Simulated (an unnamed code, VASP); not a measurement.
**TiSi7O16 (amorphous 88SiO2-12TiO2 (mol %)): VASP beside the unnamed code**

One calculation is typed for both programs; each brings its own data sets. How far apart do they land? Of the first pair: The structure shown is the start of the unnamed-code relaxation below; VASP solves that cell, so the two are compared at the walk's first step.

Main program and level: unnamed code; plane waves, with VASP 6.6.1 beside it; PBE.

### Step 1. Starting point

The cell holds 96 atoms: 28 Si, 4 Ti and 64 O. Its edges and angles: a = 11.238 Å, b = 11.238 Å, c = 11.238 Å, α = 90.0°, β = 90.0°, γ = 90.0°. As first built, before any earlier steps moved the atoms or strained the cell (in the runner's words): 96 atoms (28 Si, 4 Ti, 64 O) placed at random at 2.34 g/cm^3, melted at 5000 K for 10 ps at fixed volume with the Morse and Coulomb pair potential with partial charges (Pedone, Malavasi, Menziani, Cormack and Segre, J. Phys. Chem. B 110, 11780 (2006)). Quenched from 5000 K to 300 K at 50 K/ps and fixed volume, held 5 ps, then minimised at fixed cell.

### Step 2. The unnamed code: relaxation, PBE

The unnamed code runs on its default PAW (the set named soft_2) files.

The two programs are compared at the cell with which this relaxation starts, whose forces are those of its first step.

input.yaml

```yaml
crystal:
  lattice:
    - [11.2379, 0.0, 0.0]
    - [0.0, 11.2379, 0.0]
    - [0.0, 0.0, 11.2379]
  atoms:
    - { symbol: Si, position: [0.30804, 0.76894, 0.43484] }
    - { symbol: Si, position: [0.06196, 0.41848, 0.04839] }
    - { symbol: Si, position: [0.19327, 0.84526, 0.19208] }
    - { symbol: Si, position: [0.92126, 0.81375, 0.22427] }
    - { symbol: Si, position: [0.16884, 0.13886, 0.63778] }
    - { symbol: Si, position: [0.06307, 0.76067, 0.57153] }
    - { symbol: Si, position: [0.72533, 0.92349, 0.07638] }
    - { symbol: Si, position: [0.81964, 0.62042, 0.61779] }
    - { symbol: Si, position: [0.16029, 0.39563, 0.53211] }
    - { symbol: Si, position: [0.38454, 0.24909, 0.90414] }
    - { symbol: Si, position: [0.49869, 0.5722, 0.36766] }
    - { symbol: Si, position: [0.00112, 0.25228, 0.82965] }
    - { symbol: Si, position: [0.44965, 0.20281, 0.32237] }
    - { symbol: Si, position: [0.81346, 0.1793, 0.37784] }
    - { symbol: Si, position: [0.60364, 0.99192, 0.32421] }
    - { symbol: Si, position: [0.70404, 0.74465, 0.39386] }
    - { symbol: Si, position: [0.88881, 0.36048, 0.58225] }
    - { symbol: Si, position: [0.3897, 0.95776, 0.61815] }
    - { symbol: Si, position: [0.31742, 0.47805, 0.73739] }
    - { symbol: Si, position: [0.75801, 0.15336, 0.91723] }
    - { symbol: Si, position: [0.78081, 0.9838, 0.71393] }
    - { symbol: Si, position: [0.51338, 0.36736, 0.54869] }
    - { symbol: Si, position: [0.95631, 0.00343, 0.49992] }
    - { symbol: Si, position: [0.39012, 0.75471, 0.82037] }
    - { symbol: Si, position: [0.56989, 0.15715, 0.70316] }
    - { symbol: Si, position: [0.04541, 0.68296, 0.03388] }
    - { symbol: Si, position: [0.27098, 0.98391, 0.97339] }
    - { symbol: Si, position: [0.83118, 0.41379, 0.22188] }
    - { symbol: Ti, position: [0.59537, 0.327, 0.09266] }
    - { symbol: Ti, position: [0.67842, 0.74988, 0.84252] }
[... 60 atom lines left out ...]
    - { symbol: O, position: [0.21508, 0.43274, 0.40692] }
    - { symbol: O, position: [0.39358, 0.84361, 0.70642] }
    - { symbol: O, position: [0.09366, 0.82502, 0.69812] }
    - { symbol: O, position: [0.82833, 0.25753, 0.5013] }
    - { symbol: O, position: [0.70388, 0.11039, 0.76614] }
    - { symbol: O, position: [0.33072, 0.61722, 0.79021] }
kpoints:
  mp_grid: { grid: [1, 1, 1] }
hamiltonian:
  xc: pbe
scf:
  occupations: { method: fermi_dirac, width: 0.025 }
output:
  forces: true
relax:
  f_tol: 0.04
  max_steps: 250
  cell: {}
```

Run with:

```console
$ dft run input.yaml --threads 4 --pin off --max-ram 8192MiB --backend cpu --events-out ev --progress --plain --runs-dir out
```

Numbers of over 12 decimals in the logs are rounded to 6 here.

The program printed:

```text
Engine: dft, aarch64-unknown-linux-gnu
Pseudopotentials: kind: paw
Pseudopotential: Si, paw, valence charge 4, recommended cutoff 420 eV (normal), Si.paw
Pseudopotential: Ti, paw, valence charge 12, recommended cutoff 420 eV (normal), Ti.paw
Pseudopotential: O, paw, valence charge 6, recommended cutoff 420 eV (normal), O.paw
Functional definition: PBE
  parameter kappa = 0.804
  parameter beta = 0.066725
  exchange = pbe_x(kappa = kappa, mu = beta*pi^2/3)
  correlation = pbe_c(beta = beta)
Crystal: 96 atoms, lattice volume = 1419.239 Å³
Basis set: ecut = 420 eV, 27633 PW (Γ), exchange–correlation on 160×160×160 points (8 copies of the dense FFT grid, shifted against one another)
Bands: 368, of which v1, the nominal top of the filled ones, is band 272 counted from 1 (271 counted from 0)
Symmetry: 1 space group operations
Space group: P1 (ITA 1), of the structure as read, at distance tolerance 1.1e-4 Å
k-points: 1
Non-local potential: Si, projectors of the file, l = 0: 2, l = 1: 2, l = 2: 2
Non-local potential: Ti, projectors of the file, l = 0: 3, l = 1: 2, l = 2: 3, l = 3: 1
Non-local potential: O, projectors of the file, l = 0: 2, l = 1: 2, l = 2: 1
PAW form: soft (Blöchl's): semilocal exchange-correlation on the pseudo side does not see the compensation charge
PAW one-centre angular grid: Si, 110 points (default); XC on 64 Gauss nodes
PAW one-centre angular grid: Ti, 590 points (default); XC on 64 Gauss nodes
PAW one-centre angular grid: O, 110 points (default); XC on 64 Gauss nodes
Initial density: superposition of atomic densities (neutral atoms: chi_scale 0, normalization atom), corrected by the library's trained network
Initial wavefunctions: pseudopotential atomic-orbital guess
Functional: x = pbe(κ = 0.804, μ = 0.219515), c = pbe(β = 0.066725)
SCF iter   1: F=—  HF=-64213.147916 eV  |F-HF|=—  |Δ(HF+E_count)|=         —  Δρ=3.32e-3  dr2=3.15e-1  ethr=1.77e-3  ⟨swp⟩=6.0  Hψ=1742  notcnv=0  defer=47
preconditioner: auto → Resta (q_TF=auto, 2.325 Å⁻¹)  ε∞=3.2  [insulator: Δε(μ)=1.965 eV  Ē_g=14.908 eV  σ=0.025 eV  W_gap=1.00  n_scr=304 (ndim 8)  ℏωp=22.3 eV  f_vac=0.218  D(μ)=0.00/eV (n_scr^D=0)  ε∞_Penn≈3.2]
SCF iter   2: F=—  HF=-64213.092203 eV  |F-HF|=—  |Δ(HF+E_count)|=   5.57e-2  Δρ=1.95e-3  dr2=7.25e-2  ethr=5.80e-5  ⟨swp⟩=2.0  Hψ=622  notcnv=0  defer=91
SCF iter   3: F=—  HF=-64213.079495 eV  |F-HF|=—  |Δ(HF+E_count)|=   1.27e-2  Δρ=8.84e-4  dr2=2.93e-2  ethr=1.33e-5  ⟨swp⟩=2.0  Hψ=476  notcnv=0  defer=91
SCF iter   4: F=—  HF=-64213.073553 eV  |F-HF|=—  |Δ(HF+E_count)|=   5.94e-3  Δρ=7.29e-4  dr2=9.71e-3  ethr=5.38e-6  ⟨swp⟩=2.0  Hψ=544  notcnv=0  defer=91
SCF iter   5: F=—  HF=-64213.072057 eV  |F-HF|=—  |Δ(HF+E_count)|=   1.50e-3  Δρ=2.84e-4  dr2=1.39e-3  ethr=1.78e-6  ⟨swp⟩=2.0  Hψ=701  notcnv=0  defer=89
SCF iter   6: F=—  HF=-64213.072001 eV  |F-HF|=—  |Δ(HF+E_count)|=   5.62e-5  Δρ=1.24e-4  dr2=2.34e-4  ethr=2.56e-7  ⟨swp⟩=2.0  Hψ=551  notcnv=0  defer=89
SCF iter   7: F=—  HF=-64213.071993 eV  |F-HF|=—  |Δ(HF+E_count)|=   7.53e-6  Δρ=4.80e-5  dr2=3.96e-5  ethr=4.30e-8  ⟨swp⟩=3.0  Hψ=544  notcnv=0  defer=89
SCF iter   8: F=—  HF=-64213.069866 eV  |F-HF|=—  |Δ(HF+E_count)|=   2.13e-3  Δρ=3.11e-5  dr2=1.61e-5  ethr=7.27e-9  ⟨swp⟩=2.0  Hψ=550  notcnv=0  defer=89
SCF iter   9: F=—  HF=-64213.069867 eV  |F-HF|=—  |Δ(HF+E_count)|=   3.69e-7  Δρ=9.39e-6  dr2=1.60e-6  ethr=2.95e-9  ⟨swp⟩=2.0  Hψ=550  notcnv=0  defer=89
SCF iter  10: F=—  HF=-64213.069867 eV  |F-HF|=—  |Δ(HF+E_count)|=   4.55e-7  Δρ=4.54e-6  dr2=3.69e-7  ethr=2.95e-10  ⟨swp⟩=2.0  Hψ=547  notcnv=0  defer=89
SCF iter  11: F=-64213.069867 eV  HF=-64213.069867 eV  |F-HF|=3.09e-8  |Δ(HF+E_count)|=  5.09e-10  Δρ=2.14e-6  dr2=7.49e-8  ethr=1.84e-11  ⟨swp⟩=4.0  Hψ=1111  notcnv=0
SCF 1 converged in 11 iterations: F = -64213.069867 eV  dr2 = 7.49e-8
  greatest PAW one-centre occupation: 0.999 electrons in one spin orbital (limit 2), on the Ti atom at site 31 (counted from 0), in its partial waves of l = 0
relax step   1: F+E_penalty+E_count = -64213.06986718 eV  Δ(F+E_penalty+E_count) = +0.000e0 eV  max|allowed force component| = 2.782e0 eV/Å  Δτ_max = 0.0000 Å  P = +2.086 GPa  Ω = 1419.239 Å³  (11 SCF iters, dr2 threshold 1.00e-7 eV, accepted)
Crystal: 96 atoms, lattice volume = 1412.824 Å³
Basis set: ecut = 420 eV, 27643 PW (Γ), exchange–correlation on 160×160×160 points (8 copies of the dense FFT grid, shifted against one another)
Initial density: handed on by an earlier stage of this run
Initial wavefunctions: those handed on with the density
iter 1 solved again at ethr=8.57e-5 eV; its pass at ethr=3.10e-3 eV (dr2=4.66e-1 eV) is discarded
SCF iter   1: F=—  HF=-64215.295406 eV  |F-HF|=—  |Δ(HF+E_count)|=         —  Δρ=6.89e-3  dr2=4.68e-1  ethr=8.57e-5  ⟨swp⟩=6.0  Hψ=1748  notcnv=0
[...]
atom  92  O      0.00168682     0.00287253    -0.00153884
  atom  93  O     -0.00231507     0.00230713     0.00568437
  atom  94  O     -0.00076909     0.00120991    -0.00090268
  atom  95  O     -0.00018293    -0.00154896    -0.00218196
  atom  96  O     -0.00055100    -0.00042181    -0.00048087
  max |Σ_I F_I| component: 3.47e-5 eV/Å
--- Stress (GPa, compression-positive) ---
        0.010159       0.008341       0.021805
        0.008338      -0.006294      -0.006675
        0.021805      -0.006676      -0.018913
  P = ⅓ Tr σ = -0.0050 GPa (-0.050 kbar)
--- Relaxed structure (30 steps of the walk, 28 accepted, 3 SCFs on fresh bases) ---
  F+E_penalty+E_count = -64218.29361346 eV   max|allowed force component| = 1.932e-2 eV/Å   (the final SCF, on the basis selected at the relaxed cell)
  cell:  # Å, volume = 1343.7534 Å³
    - [11.349551, 0.060995, 0.202269]
    - [0.060995, 10.663688, -0.334715]
    - [0.202269, -0.334715, 11.117345]
  atoms:
    - { symbol: Si, position: [0.303211, 0.768235, 0.419945] }
    - { symbol: Si, position: [0.057364, 0.408185, 0.073830] }
    - { symbol: Si, position: [0.192123, 0.851755, 0.179519] }
    - { symbol: Si, position: [0.928413, 0.830052, 0.194337] }
    - { symbol: Si, position: [0.161604, 0.128527, 0.644376] }
    - { symbol: Si, position: [0.063245, 0.765037, 0.555931] }
    - { symbol: Si, position: [0.734132, 0.931922, 0.070608] }
    - { symbol: Si, position: [0.831608, 0.625873, 0.607108] }
    - { symbol: Si, position: [0.168643, 0.385551, 0.543723] }
    - { symbol: Si, position: [0.374484, 0.263459, 0.913763] }
    - { symbol: Si, position: [0.505464, 0.563823, 0.360509] }
    - { symbol: Si, position: [-0.011544, 0.253380, 0.842214] }
    - { symbol: Si, position: [0.458857, 0.182588, 0.322274] }
    - { symbol: Si, position: [0.816475, 0.187673, 0.400061] }
    - { symbol: Si, position: [0.625050, 0.980013, 0.333341] }
    - { symbol: Si, position: [0.732798, 0.713079, 0.369749] }
    - { symbol: Si, position: [0.906378, 0.359414, 0.601415] }
    - { symbol: Si, position: [0.382796, 0.951484, 0.620660] }
    - { symbol: Si, position: [0.310326, 0.480051, 0.744441] }
    - { symbol: Si, position: [0.731771, 0.169121, 0.915494] }
    - { symbol: Si, position: [0.777971, 0.978927, 0.715326] }
    - { symbol: Si, position: [0.505752, 0.368375, 0.546897] }
    - { symbol: Si, position: [0.956054, 0.0020287, 0.493735] }
    - { symbol: Si, position: [0.393369, 0.755997, 0.818156] }
    - { symbol: Si, position: [0.558554, 0.162719, 0.702608] }
    - { symbol: Si, position: [0.064281, 0.675625, 0.017156] }
    - { symbol: Si, position: [0.264613, 0.990039, 0.973342] }
    - { symbol: Si, position: [0.818943, 0.440467, 0.246386] }
    - { symbol: Ti, position: [0.572450, 0.346483, 0.114294] }
    - { symbol: Ti, position: [0.676513, 0.755190, 0.833813] }
    - { symbol: Ti, position: [0.290752, 0.379881, 0.262842] }
    - { symbol: Ti, position: [0.031691, 0.884286, 0.828724] }
    - { symbol: O, position: [0.656494, 0.286159, 0.970872] }
    - { symbol: O, position: [0.195400, 0.483220, 0.658978] }
    - { symbol: O, position: [0.425777, 0.336505, 0.033100] }
    - { symbol: O, position: [0.697926, 0.435219, 0.167053] }
    - { symbol: O, position: [0.182730, 0.739017, 0.072863] }
    - { symbol: O, position: [0.939972, 0.347602, 0.743417] }
    - { symbol: O, position: [0.879694, 0.947068, 0.807274] }
    - { symbol: O, position: [0.300033, 0.368933, 0.841921] }
    - { symbol: O, position: [0.069924, 0.071192, 0.549036] }
    - { symbol: O, position: [0.307300, 0.133294, 0.949243] }
    - { symbol: O, position: [0.057887, 0.885621, 0.231085] }
    - { symbol: O, position: [0.347450, 0.871284, 0.914284] }
    - { symbol: O, position: [0.953687, 0.699487, 0.112446] }
    - { symbol: O, position: [0.822705, 0.306709, 0.316926] }
    - { symbol: O, position: [0.646702, 0.856854, 0.404315] }
    - { symbol: O, position: [0.703144, 0.046663, 0.986230] }
    - { symbol: O, position: [0.594306, 0.279150, 0.621871] }
    - { symbol: O, position: [0.870460, 0.187223, 0.894963] }
    - { symbol: O, position: [0.837112, -0.00166235, 0.585347] }
    - { symbol: O, position: [0.185229, 0.714687, 0.488608] }
    - { symbol: O, position: [0.131932, 0.972789, 0.921404] }
    - { symbol: O, position: [0.052454, 0.299253, 0.964492] }
    - { symbol: O, position: [0.398920, 0.654710, 0.419006] }
    - { symbol: O, position: [0.028314, 0.378503, 0.522700] }
[...]
- { symbol: O, position: [0.753810, 0.701709, 0.517039] }
    - { symbol: O, position: [0.272153, 0.039440, 0.676114] }
    - { symbol: O, position: [0.232313, 0.419530, 0.415065] }
    - { symbol: O, position: [0.400429, 0.824115, 0.690906] }
    - { symbol: O, position: [0.095251, 0.847381, 0.680135] }
    - { symbol: O, position: [0.837452, 0.239462, 0.541093] }
    - { symbol: O, position: [0.694351, 0.119898, 0.763684] }
    - { symbol: O, position: [0.318142, 0.623979, 0.807174] }
```

Wall time 9.3 min (4 threads of Arm Neoverse V1, shared host); peak memory 1.8 GiB.

### Step 3. VASP: single point, PBE, start cell, pair 1

The same cell, functional, mesh and smearing now go to VASP, with its own data sets.

Lines of VASP's logs that name or quote its potential files are left out.

INCAR

```
SYSTEM = TiSi7O16
PREC = Accurate
ENCUT = 520
EDIFF = 1E-06
NELM = 120
ISMEAR = -1
SIGMA = 0.025
LREAL = Auto
ALGO = Normal
GGA = PE
NBANDS = 344
LASPH = .TRUE.
LORBIT = 11
LWAVE = .FALSE.
LCHARG = .FALSE.
ISIF = 2
GGA_COMPAT = .FALSE.
EFERMI = MIDGAP
NCORE = 2
```

POSCAR

```
TiSi7O16
1.0
   11.2379000000      0.0000000000      0.0000000000
    0.0000000000     11.2379000000      0.0000000000
    0.0000000000      0.0000000000     11.2379000000
Si Ti O
28 4 64
Direct
    0.3080379786      0.7689425960      0.4348410290
    0.0619599747      0.4184767617      0.0483898237
    0.1932656457      0.8452557862      0.1920821506
    0.9212575303      0.8137463405      0.2242678792
    0.1688393739      0.1388604633      0.6377793004
    0.0630722822      0.7606670285      0.5715302681
    0.7253312452      0.9234910437      0.0763843779
    0.8196371208      0.6204184056      0.6177933600
    0.1602879542      0.3956255172      0.5321100917
    0.3845380365      0.2490856833      0.9041368939
    0.4986874772      0.5721976526      0.3676576585
    0.0011212059      0.2522802303      0.8296478880
    0.4496480659      0.2028136929      0.3223733972
    0.8134615898      0.1793039625      0.3778374963
    0.6036359106      0.9919201986      0.3242064799
    0.7040372312      0.7446498011      0.3938636222
    0.8888137463      0.3604766015      0.5822529120
    0.3896991431      0.9577590119      0.6181492984
    0.3174169551      0.4780519492      0.7373886580
    0.7580063891      0.1533560541      0.9172265281
    0.7808131412      0.9837959049      0.7139323183
    0.5133788341      0.3673640093      0.5486879221
    0.9563085630      0.0034259070      0.4999243631
    0.3901173707      0.7547139590      0.8203667945
    0.5698929515      0.1571467979      0.7031562836
    0.0454088397      0.6829567802      0.0338764360
    0.2709758941      0.9839115849      0.9733936056
    0.8311784230      0.4137872734      0.2218830920
    0.5953692416      0.3270005962      0.0926596606
    0.6784185657      0.7498820954      0.8425239591
[... 60 atom lines left out ...]
    0.2150757704      0.4327409925      0.4069176626
    0.3935788715      0.8436095712      0.7064220183
    0.0936562881      0.8250206889      0.6981197555
    0.8283309159      0.2575303215      0.5013036243
    0.7038770589      0.1103942907      0.7661395812
    0.3307201523      0.6172238586      0.7902099147
```

KPOINTS

```
Automatic mesh
0
Gamma
1 1 1
0 0 0
```

Potentials, in the order of the species: Si, Ti_sv and O (PBE family, release 64).

Run with:

```console
$ mpirun -np 8 vasp_gam
```

The program printed:

```text
[banner, memory and clock lines left out]
running    8 mpi-ranks, on    1 nodes
[...]
LDA part: xc-table for (Slater+PW92), standard interpolation
 POSCAR, INCAR and KPOINTS ok, starting setup
[...]
entering main loop
       N       E                     dE             d eps       ncg     rms          rms(c)
DAV:   1     0.603329088814E+04    0.60333E+04   -0.31461E+05   696   0.158E+03
DAV:   2    -0.146105751929E+03   -0.61794E+04   -0.58915E+04   840   0.414E+02
DAV:   3    -0.848007619813E+03   -0.70190E+03   -0.69504E+03   816   0.159E+02
DAV:   4    -0.883296666778E+03   -0.35289E+02   -0.35138E+02   944   0.359E+01
[...]
DAV:  20    -0.755684313194E+03    0.33008E-05   -0.55001E-06   712   0.558E-03    0.560E-03
DAV:  21    -0.755684311691E+03    0.15024E-05   -0.17360E-06   520   0.521E-03    0.272E-03
DAV:  22    -0.755684311474E+03    0.21701E-06   -0.10859E-06   512   0.314E-03
   1 F= -.75568431E+03 E0= -.75568431E+03  d E =-.706934E-09
```

Parts of OUTCAR (step 3):

```text
  Total       29.5556200      4.5762185     25.2653778     -1.0098628    -10.9636158      6.4717487
  in kB       33.3653102      5.1660885     28.5220601     -1.1400331    -12.3768150      7.3059507
  external PRESSURE =      22.3511529 kB  Pullay stress =       0.0000000 kB

 POSITION                                       TOTAL-FORCE (eV/Angst)
 -----------------------------------------------------------------------------------
      3.46170      8.64130      4.88670        -0.621275     -0.006793      0.232350
      0.69630      4.70280      0.54380        -1.780972      0.313090      1.240011
      2.17190      9.49890      2.15860        -2.630747     -1.421932     -1.472802
     10.35300      9.14480      2.52030         0.764353     -0.455316     -1.948286
      1.89740      1.56050      7.16730        -1.207186      0.436841     -0.622649
      0.70880      8.54830      6.42280        -1.106010      1.624039      0.357590
      8.15120     10.37810      0.85840         0.259354      0.335783      1.052897
      9.21100      6.97220      6.94270         0.900813      1.206805     -0.158710
      1.80130      4.44600      5.97980        -0.162762     -1.978172      1.677005
      4.32140      2.79920     10.16060         0.719328     -0.114115     -1.030324
      5.60420      6.43030      4.13170        -1.099299     -0.302828      0.601365
[...]
7.91590      4.80860      1.66910        -0.689705      0.807132     -0.916423
      1.86280      8.29830      1.07150         1.339881     -0.436848     -0.192851
[...]
-----------------------------------------------------------------------------------
    total drift:                                0.002118      0.001626      0.006836

  FREE ENERGIE OF THE ION-ELECTRON SYSTEM (eV)
  ---------------------------------------------------
  free  energy   TOTEN  =      -755.6843114743 eV

  energy  without entropy=     -755.6843114736  energy(sigma->0) =     -755.68431147

[... 3 further parts left out ...]
[key lines of the parts left out:]
E-fermi :   3.2302
```

This run has no spin polarisation, so a moment on Ti, if there is one, isn't seen.

[end of part 1 of 2]

[Lines on the potential files, build, host, timing and source positions are cut from VASP's logs without a mark.]

[Logs are printed without paths, hosts, clocks, repeated set-up lines and the standing remarks that a program may print on its own settings, such as how far it seeks lower states.]

[Hosts, paths, dates, database ids (printed as entryN), source tags and the programs' standing remarks are cut or masked in the printed files.]

[VASP runs that did not converge can be left out without a line of their own.]
